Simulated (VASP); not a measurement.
Ag3Sb, 4 atoms in the cell. The structure is cubic, space group Pm-3m (No. 221). Conventional cell: a = 4.484 Å, b = 4.484 Å, c = 4.484 Å, α = 90.00°, β = 90.00°, γ = 90.00°. Around Sb (site symmetry m-3m) lie 12 Ag at 3.17 Å. Around Ag (site symmetry 4/mmm) lie 4 Sb at 3.17 Å and 8 Ag at 3.17 Å. The cell comes from a database or a generator and needn't be the stable form of this composition. The cell isn't the ideal one: Au replaced by Ag, lengths x 1.030, strained and moved within the space group.

| Quantity | Value |
| --- | --- |
| Program | VASP 6.6.1 |
| Task | single point |
| Functional | PBE |
| Potentials or basis | VASP PAW PBE potentials, release 64 (Sb, Ag) |
| Cutoff | 520 eV |
| k mesh | 4 × 4 × 4 |
| Occupations | gaussian, width 0.1 eV |
| Spin | no spin polarisation |
| Dipole correction | no |
| Further INCAR settings | ALGO = Normal; EDIFF = 1e-06; NBANDS = 27 |

Potentials or basis: VASP PAW PBE potentials, release 64 (Sb, Ag).

Command:

```console
$ cat potpaw_PBE.64/Sb/POTCAR potpaw_PBE.64/Ag/POTCAR > POTCAR
$ mpirun -np 1 vasp_std > vasp.out
```

Hardware: 1 thread of Intel(R) Xeon(R) Platinum 8488C (Sapphire Rapids), on a shared host.

Task: How long does it take, and how much memory?

Result: Wall time 19 s on 1 thread of Intel(R) Xeon(R) Platinum 8488C (Sapphire Rapids), with other jobs on the host, peak memory 0.21 GiB. Counts: scf iterations 12, k points 10.
